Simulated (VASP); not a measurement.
# AgAu3 (I4/mmm) in VASP: notebook, part 2 of 2

VASP 6.6.1. Earlier steps stand in the parts before.

### Step 4. Single point, r2SCAN (16.92 Å³/atom)

This run uses another cell than the first one, of 16.92 Å³/atom.

The input, POSCAR:

```
AgAu3
1.0
   -2.0313149176      2.0313149176      4.1012762410
    2.0313149176     -2.0313149176      4.1012762410
    2.0313149176      2.0313149176     -4.1012762410
Ag Au
1 3
Direct
    0.0000000000      0.0000000000      0.0000000000
    0.7500000000      0.2500000000      0.5000000000
    0.2500000000      0.7500000000      0.5000000000
    0.5000000000      0.5000000000      0.0000000000
```

The input, INCAR.step1:

```
SYSTEM = AgAu3
PREC = Accurate
ENCUT = 520
ISMEAR = 0
SIGMA = 0.1
LREAL = .False.
LASPH = .True.
NELM = 80
NBANDS = 30
GGA = PE
ALGO = Normal
EDIFF = 1E-4
LWAVE = .True.
LCHARG = .False.
```

The input, INCAR.step2:

```
SYSTEM = AgAu3
PREC = Accurate
ENCUT = 520
EDIFF = 1E-6
ISMEAR = 0
SIGMA = 0.1
LREAL = .False.
LASPH = .True.
NELM = 80
ALGO = Normal
ISIF = 2
LWAVE = .False.
LCHARG = .True.
METAGGA = R2SCAN
LMIXTAU = .True.
LELF = .True.
LVHAR = .True.
NBANDS = 30
ISTART = 1
```

The input, KPOINTS:

```
regular mesh
0
Gamma
  14 14 14
  0 0 0
```

Potentials or basis: VASP PAW PBE potentials, release 64 (Ag, Au).

Started as:

```
$ cat potpaw_PBE.64/Ag/POTCAR potpaw_PBE.64/Au/POTCAR > POTCAR
$ cp INCAR.step1 INCAR
$ mpirun -np 1 vasp_std > vasp.out
$ cp INCAR.step2 INCAR
$ mpirun -np 1 vasp_std > vasp.out
```

OUTCAR:

```text
SYSTEM = AgAu3
   PREC = Accurate
   ENCUT = 520
   EDIFF = 1E-6
   ISMEAR = 0
   LREAL = .False.
   LASPH = .True.
   NELM = 80
   ISIF = 2
   METAGGA = R2SCAN
   ISTART = 1

 ion  position               nearest neighbor table
   1  0.000  0.000  0.000-   4 2.87   4 2.87   4 2.87   4 2.87   3 2.89   2 2.89   3 2.89   2 2.89
                             2 2.89   2 2.89   3 2.89   3 2.89
   2  0.750  0.250  0.500-   3 2.87   3 2.87   3 2.87   3 2.87   4 2.89   1 2.89   4 2.89   1 2.89
                             4 2.89   4 2.89   1 2.89   1 2.89
   3  0.250  0.750  0.500-   2 2.87   2 2.87   2 2.87   2 2.87   4 2.89   1 2.89   4 2.89   1 2.89
                             1 2.89   1 2.89   4 2.89   4 2.89
   4  0.500  0.500  0.000-   1 2.87   1 2.87   1 2.87   1 2.87   3 2.89   2 2.89   3 2.89   2 2.89
                             3 2.89   3 2.89   2 2.89   2 2.89

  LATTYP: Found a body centered tetragonal cell.
 ALAT       =     4.0626298352
 C/A-ratio  =     2.0190253148

  Lattice vectors:

 A1 = (  -2.0313149176,   2.0313149176,   4.1012762410)
 A2 = (   2.0313149176,  -2.0313149176,   4.1012762410)
 A3 = (   2.0313149176,   2.0313149176,  -4.1012762410)

[... 178 lines left out ...]

 E-fermi :   9.2045     XC(G=0): -13.5104

 val. band max:        9.2017015733   @ k =   0.3571   0.3571  -0.0000
 cond. band min:       9.2188344766   @ k =  -0.2857  -0.4286   0.0714
 fundamental gap:      0.0171329033
 Fermi energy:         9.2044674602

 k-point     1 :       0.0000    0.0000    0.0000
  band No.  band energies     occupation
      1      -0.4899      2.00000
      2       1.9737      2.00000
      3       2.2022      2.00000
      4       2.9309      2.00000
      5       3.0518      2.00000
      6       3.7838      2.00000
[... 781 lines left out ...]
     29      20.0566      0.00000
     30      21.7051      0.00000

 [... further k-points ...]

------------------------ aborting loop because EDIFF is reached ----------------------------------------

  FORCE on cell =-STRESS in cart. coord.  units (eV):
  Direction    XX          YY          ZZ          XY          YZ          ZX
  --------------------------------------------------------------------------------------
  -------------------------------------------------------------------------------------
  Total        2.1348264      2.1348264      2.0658783      0.0000000      0.0000000      0.0000000
  in kB       50.5288727     50.5288727     48.8969508      0.0000000      0.0000000      0.0000000
  external PRESSURE =      49.9848987 kB  Pullay stress =       0.0000000 kB

 VOLUME and BASIS-vectors are now :
 -----------------------------------------------------------------------------
  energy-cutoff  :      520.00
  volume of cell :       67.69
      direct lattice vectors                 reciprocal lattice vectors
    -2.031314918  2.031314918  4.101276241     0.000000000  0.246145979  0.121913271
     2.031314918 -2.031314918  4.101276241     0.246145979  0.000000000  0.121913271
     2.031314918  2.031314918 -4.101276241     0.246145979  0.246145979  0.000000000

 POSITION                                       TOTAL-FORCE (eV/Angst)
 -----------------------------------------------------------------------------------
      0.00000      0.00000      0.00000         0.000000      0.000000     -0.000000
     -0.00000      2.03131      2.05064         0.000000      0.000000     -0.000000
      2.03131     -0.00000      2.05064        -0.000000     -0.000000      0.000000
      0.00000      0.00000      4.10128         0.000000      0.000000     -0.000000
 -----------------------------------------------------------------------------------
    total drift:                               -0.000000     -0.000000      0.000000

  FREE ENERGIE OF THE ION-ELECTRON SYSTEM (eV)
  ---------------------------------------------------
  free  energy   TOTEN  =      -173.3333868619 eV

  energy  without entropy=     -173.3284489996  energy(sigma->0) =     -173.33091793
```

Wall time 47 min (1 thread of Intel Xeon 8259CL, shared host); peak memory 0.58 GiB.

What came out:

```
Free energy            : -173.3334 eV
Pressure               : 5.0 GPa
Band gap on the k mesh : zero (bands 22 and 23 overlap by 4.94 eV)
```

Caveat: the cell stands under pressure; the PAW data sets were made with another functional, which shifts forces and pressure a little; spin-orbit coupling is left out, which moves the levels of the heavy elements.

### Step 5. Summary

| task | cell | cutoff (eV) | gap on the mesh (eV) | pressure (GPa) |
| --- | --- | --- | --- | --- |
| relaxation of shape and atoms at fixed volume | relaxed from a = 5.108 Å, angles 132.1, 132.1, 70.0°, 4 atoms | 600 | none | -3.5 |
| relaxation of shape and atoms at fixed volume | relaxed from a = 5.158 Å, angles 132.1, 132.1, 70.0°, 4 atoms | 600 | none | -6.6 |
| single point | a = 5.007 Å, angles 132.1, 132.1, 70.0°, 4 atoms | 520 | none | 5.0 |

Alike in all rows: level r2SCAN; potentials or basis VASP PAW PBE potentials, release 64 (Ag, Au); no spin polarisation; k mesh 14 × 14 × 14; smearing gaussian 0.1 eV.

Caveats: the PAW data sets were made with another functional, which shifts forces and pressure a little; spin-orbit coupling is left out, which moves the levels of the heavy elements; the cell stands under pressure (at least some runs).

Absolute energies hang on the potentials; compare differences alone.
